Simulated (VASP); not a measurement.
# InAg (Pm-3m) in VASP: single point with r2SCAN

Aim: the single point of InAg with r2SCAN.

Program: VASP 6.6.1. These are calculated values, not measurements. Logs are shortened: lines on timing, memory, paths and dates and some standing lists are left out, and cuts for length are marked.

### Step 1. Starting point

It takes space group Pm-3m (No. 221, cubic). Conventional cell: a = 3.461 Å, b = 3.461 Å, c = 3.461 Å, α = 90.00°, β = 90.00°, γ = 90.00°. In (site symmetry m-3m) has 8 Ag at 3.00 Å as nearest neighbours. Ag (site symmetry m-3m) has 8 In at 3.00 Å as nearest neighbours.

The cell comes from a database or a generator and needn't be the stable form of this composition.

### Step 2. Single point, r2SCAN

Contents of POSCAR:

```
InAg
1.0
    3.4614153554      0.0000000000      0.0000000000
    0.0000000000      3.4614153554      0.0000000000
    0.0000000000      0.0000000000      3.4614153554
In Ag
1 1
Direct
    0.5000000000      0.5000000000      0.5000000000
    0.0000000000      0.0000000000      0.0000000000
```

Contents of INCAR.step1:

```
SYSTEM = InAg
PREC = Accurate ; ENCUT = 520
ISMEAR = 0 ; SIGMA = 0.1
LREAL = .FALSE. ; LASPH = .TRUE.
NELM = 100 ; NBANDS = 19
GGA = PE ; ALGO = Normal
EDIFF = 1E-4 ; LWAVE = .TRUE.
LCHARG = .FALSE.
```

Contents of INCAR.step2:

```
SYSTEM = InAg
PREC = Accurate ; ENCUT = 520
EDIFF = 1E-6 ; ISMEAR = 0
SIGMA = 0.1 ; LREAL = .FALSE.
LASPH = .TRUE. ; NELM = 100
ALGO = Normal ; ISIF = 2
LWAVE = .FALSE. ; LCHARG = .TRUE.
METAGGA = R2SCAN ; LMIXTAU = .TRUE.
LELF = .TRUE. ; LVHAR = .TRUE.
NBANDS = 19 ; ISTART = 1
```

Contents of KPOINTS:

```
Automatic mesh
0
G
  12 12 12
  0 0 0
```

Potentials or basis: VASP PAW PBE potentials, release 64 (In_d, Ag).

Launch:

```sh
$ cat potpaw_PBE.64/In_d/POTCAR potpaw_PBE.64/Ag/POTCAR > POTCAR
$ cp INCAR.step1 INCAR
$ mpirun -np 1 vasp_std > vasp.out
$ cp INCAR.step2 INCAR
$ mpirun -np 1 vasp_std > vasp.out
```

OUTCAR:

```text
SYSTEM = InAg
   PREC = Accurate
   ENCUT = 520
   EDIFF = 1E-6
   ISMEAR = 0
   LREAL = .FALSE.
   LASPH = .TRUE.
   NELM = 100
   ISIF = 2
   METAGGA = R2SCAN
   ISTART = 1

 ion  position               nearest neighbor table
   1  0.500  0.500  0.500-   2 3.00   2 3.00   2 3.00   2 3.00   2 3.00   2 3.00   2 3.00   2 3.00

   2  0.000  0.000  0.000-   1 3.00   1 3.00   1 3.00   1 3.00   1 3.00   1 3.00   1 3.00   1 3.00

  LATTYP: Found a simple cubic cell.
 ALAT       =     3.4614153554

  Lattice vectors:

 A1 = (   3.4614153554,   0.0000000000,   0.0000000000)
 A2 = (   0.0000000000,   3.4614153554,   0.0000000000)
 A3 = (   0.0000000000,   0.0000000000,   3.4614153554)

Analysis of symmetry for initial positions (statically):
=====================================================================
 Subroutine PRICEL returns:
 Original cell was already a primitive cell.

 Routine SETGRP: Setting up the symmetry group for a
 simple cubic supercell.

 Subroutine GETGRP returns: Found 48 space group operations
[... 9 lines left out ...]

 Routine SETGRP: Setting up the symmetry group for a
 simple cubic supercell.

 Subroutine GETGRP returns: Found 48 space group operations
[... 11 lines left out ...]
                                     Primitive cell

  volume of cell :      41.4726

  direct lattice vectors                    reciprocal lattice vectors
     3.461415355  0.000000000  0.000000000     0.288899163  0.000000000  0.000000000
     0.000000000  3.461415355  0.000000000     0.000000000  0.288899163  0.000000000
     0.000000000  0.000000000  3.461415355     0.000000000  0.000000000  0.288899163

  length of vectors
     3.461415355  3.461415355  3.461415355     0.288899163  0.288899163  0.288899163

  position of ions in fractional coordinates (direct lattice)
     0.500000000  0.500000000  0.500000000
     0.000000000  0.000000000  0.000000000

  ion indices of the primitive-cell ions
   primitive index   ion index
                 1           1
                 2           2

----------------------------------------------------------------------------------------

 KPOINTS: Automatic mesh

Automatic generation of k-mesh.
 Grid dimensions read from file:
 generate k-points for:   12   12   12

 Generating k-lattice:

  Cartesian coordinates                     Fractional coordinates (reciprocal lattice)
     0.024074930  0.000000000  0.000000000     0.083333333  0.000000000  0.000000000
     0.000000000  0.024074930  0.000000000     0.000000000  0.083333333  0.000000000
     0.000000000  0.000000000  0.024074930     0.000000000  0.000000000  0.083333333

  Length of vectors
     0.024074930  0.024074930  0.024074930

  Shift w.r.t. Gamma in fractional coordinates (k-lattice)
     0.000000000  0.000000000  0.000000000

 Subroutine IBZKPT returns following result:
 ===========================================

 Found     84 irreducible k-points:

 Following reciprocal coordinates:
            Coordinates               Weight
  0.000000  0.000000  0.000000      1.000000
  0.083333  0.000000  0.000000      6.000000
  0.166667  0.000000  0.000000      6.000000
  0.250000  0.000000  0.000000      6.000000
  0.333333  0.000000  0.000000      6.000000
  0.416667  0.000000  0.000000      6.000000
[... 16 lines left out ...]
  0.333333  0.333333  0.000000     12.000000
  0.416667  0.333333  0.000000     24.000000
 [... further k-points ...]
   k-points           NKPTS =     84   k-points in BZ     NKDIM =     84   number of bands    NBANDS=     19
   number of dos      NEDOS =    301   number of ions     NIONS =      2
   total plane-waves  NPLWV =  21952
   dimension x,y,z NGX =    28 NGY =   28 NGZ =   28
   dimension x,y,z NGXF=    56 NGYF=   56 NGZF=   56
   ions per type =               1   1
   NGX,Y,Z   is equivalent  to a cutoff of  13.45, 13.45, 13.45 a.u.
   NGXF,Y,Z  is equivalent  to a cutoff of  26.90, 26.90, 26.90 a.u.
 SYSTEM =  InAg
   PREC   = accura    normal or accurate (medium, high low for compatibility)
   ISTART =      1    job   : 0-new  1-cont  2-samecut
   ICHARG =      0    charge: 1-file 2-atom 10-const
   ISPIN  =      1    spin polarized calculation?
   LNONCOLLINEAR =      F non collinear calculations
   LSORBIT =      F    spin-orbit coupling
   LASPH  =      T    aspherical Exc in radial PAW
   ENCUT  =  520.0 eV  38.22 Ry    6.18 a.u.   6.44  6.44  6.44*2*pi/ulx,y,z
   NELM   =    100;   NELMIN=  2; NELMDL=  0     # of ELM steps
   EDIFF  = 0.1E-05   stopping-criterion for ELM
   LREAL  =      F    real-space projection
   EDIFFG = 0.1E-04   stopping-criterion for IOM
   NSW    =      0    number of steps for IOM
   IBRION =     -1    ionic relax: 0-MD 1-quasi-New 2-CG
   NFREE  =      0    steps in history (QN), initial steepest desc. (CG)
   ISIF   =      2    stress and relaxation
   ISYM   =      2    0-nonsym 1-usesym 2-fastsym
   POTIM  = 0.5000    time-step for ionic-motion
   TEBEG  =    0.0;   TEEND  =   0.0 temperature during run
   PSTRESS=    0.0 pullay stress
   NELECT =      24.0000    total number of electrons
   NUPDOWN=      -1.0000    fix difference up-down
   EMIN   =  10.00;   EMAX   =-10.00  energy-range for DOS
   EFERMI =   0.00;   METHOD = LEGACY
   ISMEAR =     0;   SIGMA  =   0.10  broadening in eV -4-tet -1-fermi 0-gaus
   EFERMI_NEDOS =   21; number of points for ismear=-14 and -15
   IALGO  =     38    algorithm
   IMIX   =      4    mixing-type and parameters
     AMIX     =   0.40;   BMIX     =  1.00
     AMIX_MAG =   1.60;   BMIX_MAG =  1.00
  volume/ion in A,a.u.               =      20.74       139.94
  Fermi-wavevector in a.u.,A,eV,Ry     =   1.364242  2.578044 25.322581  1.861157
  Thomas-Fermi vector in A             =   2.490575
   LORBIT       =      0    0 simple, 1 ext, 2 COOP (PROOUT), +10 PAW based schemes
   METAGGA = R2SCAN    functional components
   LHFCALC =     F    Hartree Fock is set to
   AEXX    =    0.0000 exact exchange contribution
   IVDW    =     0    specifies the selected vdW correction
   LEPSILON=     F    determine dielectric tensor
   LRPA    =     F    only Hartree local field effects (RPA)
 non-spin polarized calculation
 Gauss-broadening in eV      SIGMA  =   0.10
  energy-cutoff  :      520.00
  volume of cell :       41.47
 maximum number of plane-waves:      1141
 NGX is ok and might be reduce to    28
   NGX = 13   NGY = 13   NGZ = 13

 number of electron      24.0000006 magnetization

 Free energy of the ion-electron system (eV)
  ---------------------------------------------------
  ext. energy  EPLUGINS =         0.00000000
  ---------------------------------------------------
  free energy    TOTEN  =       -43.83341834 eV

  energy without entropy =      -43.82896140  energy(sigma->0) =      -43.83118987

 E-fermi :   8.6596     XC(G=0): -12.1277

 val. band max:        8.6519821134   @ k =   0.5000   0.4167   0.2500
 cond. band min:       8.6718606084   @ k =   0.5000   0.5000   0.3333
 fundamental gap:      0.0198784950
 Fermi energy:         8.6596329115

 k-point     1 :       0.0000    0.0000    0.0000
  band No.  band energies     occupation
      1      -6.8855      2.00000
      2      -6.8855      2.00000
      3      -6.6244      2.00000
      4      -6.6244      2.00000
      5      -6.6244      2.00000
      6      -1.3176      2.00000
[... 11 lines left out ...]
     18      24.2962      0.00000
     19      24.2962      0.00000

 k-point     2 :       0.0833    0.0000    0.0000
  band No.  band energies     occupation
      1      -6.8833      2.00000
      2      -6.8695      2.00000
      3      -6.6294      2.00000
      4      -6.6294      2.00000
      5      -6.6231      2.00000
      6      -1.2178      2.00000
[... 11 lines left out ...]
     18      23.8188      0.00000
     19      24.1589      0.00000

 k-point     3 :       0.1667    0.0000    0.0000
  band No.  band energies     occupation
      1      -6.8772      2.00000
      2      -6.8257      2.00000
      3      -6.6432      2.00000
      4      -6.6432      2.00000
      5      -6.6194      2.00000
      6      -0.9194      2.00000
[... 11 lines left out ...]
     18      22.8578      0.00000
     19      23.1887      0.00000

 k-point     4 :       0.2500    0.0000    0.0000
  band No.  band energies     occupation
      1      -6.8689      2.00000
      2      -6.7661      2.00000
      3      -6.6619      2.00000
      4      -6.6619      2.00000
      5      -6.6145      2.00000
      6      -0.4275      2.00000
[... 11 lines left out ...]
     18      21.6352      0.00000
     19      21.8980      0.00000

 k-point     5 :       0.3333    0.0000    0.0000
  band No.  band energies     occupation
      1      -6.8605      2.00000
      2      -6.7067      2.00000
      3      -6.6806      2.00000
      4      -6.6806      2.00000
      5      -6.6095      2.00000
      6       0.2443      2.00000
[... 11 lines left out ...]
     18      20.0263      0.00000
     19      20.4081      0.00000
[... 334 lines left out ...]
      2      -6.7719      2.00000
      3      -6.7007      2.00000
      4      -6.6595      2.00000
      5      -6.5948      2.00000
      6       1.4194      2.00000
[... 11 lines left out ...]
     18      19.6938      0.00000
     19      23.2817      0.00000

 k-point    22 :       0.5000    0.2500    0.0000
  band No.  band energies     occupation
      1      -6.7877      2.00000
      2      -6.7799      2.00000
      3      -6.7064      2.00000
      4      -6.6597      2.00000
      5      -6.5793      2.00000
      6       1.6478      2.00000
[... 11 lines left out ...]
     18      19.2995      0.00000
     19      23.4476      0.00000

 k-point    23 :       0.3333    0.3333    0.0000
  band No.  band energies     occupation
      1      -6.7874      2.00000
      2      -6.7782      2.00000
      3      -6.6910      2.00000
      4      -6.6794      2.00000
      5      -6.5868      2.00000
      6       1.2716      2.00000
[... 11 lines left out ...]
     18      20.1154      0.00000
     19      23.4379      0.00000

 k-point    24 :       0.4167    0.3333    0.0000
  band No.  band energies     occupation
      1      -6.8101      2.00000
      2      -6.7712      2.00000
      3      -6.7040      2.00000
      4      -6.6858      2.00000
      5      -6.5471      2.00000
      6       1.5269      2.00000
[... 11 lines left out ...]
     18      19.5860      0.00000
     19      23.4804      0.00000

 [... further k-points ...]
[... 5 lines left out ...]
  --------------------------------------------------------------------------------------
  -------------------------------------------------------------------------------------
  Total        0.0129490      0.0129490      0.0129490      0.0000000      0.0000000     -0.0000000
  in kB        0.5002499      0.5002499      0.5002499      0.0000000      0.0000000     -0.0000000
  external PRESSURE =       0.5002499 kB  Pullay stress =       0.0000000 kB

 VOLUME and BASIS-vectors are now :
 -----------------------------------------------------------------------------
  energy-cutoff  :      520.00
  volume of cell :       41.47
      direct lattice vectors                 reciprocal lattice vectors
     3.461415355  0.000000000  0.000000000     0.288899163  0.000000000  0.000000000
     0.000000000  3.461415355  0.000000000     0.000000000  0.288899163  0.000000000
     0.000000000  0.000000000  3.461415355     0.000000000  0.000000000  0.288899163

 POSITION                                       TOTAL-FORCE (eV/Angst)
 -----------------------------------------------------------------------------------
      1.73071      1.73071      1.73071         0.000000      0.000000      0.000000
      0.00000      0.00000      0.00000         0.000000      0.000000      0.000000
 -----------------------------------------------------------------------------------
    total drift:                                0.000000      0.000000      0.000000

  FREE ENERGIE OF THE ION-ELECTRON SYSTEM (eV)
  ---------------------------------------------------
  free  energy   TOTEN  =       -43.8334183376 eV

  energy  without entropy=      -43.8289613968  energy(sigma->0) =      -43.83118987
```

Wall time 3.5 min (1 thread of Intel Xeon Platinum 8259CL at 2.50GHz (Skylake/Cascade Lake), shared host); peak memory 0.21 GiB.

What came out:

```
Free energy            : -43.8334 eV
Pressure               : 0.1 GPa
Band gap on the k mesh : none (metal or under the smearing width)
```

Levels at points of the mesh, in eV from the Fermi level:
| k point | band 9 | band 10 | band 11 | band 12 | band 13 | band 14 | band 15 | band 16 |
| --- | --- | --- | --- | --- | --- | --- | --- | --- |
| (0.00, 0.00, 0.00) | -4.97 | -4.97 | -4.97 | 3.27 | 3.27 | 3.27 | 6.62 | 8.50 |
| (0.50, 0.00, 0.00) | -5.47 | -5.47 | -5.00 | -3.73 | 7.49 | 7.49 | 8.94 | 8.94 |
| (0.50, 0.50, 0.00) | -5.20 | -4.65 | -2.69 | -2.69 | -1.29 | 0.36 | 8.19 | 10.48 |
| (0.50, 0.50, 0.50) | -4.63 | -4.63 | -1.12 | 2.23 | 2.23 | 2.23 | 2.67 | 2.67 |

Caveat: the PAW data sets were made with another functional, which shifts forces and pressure a little.
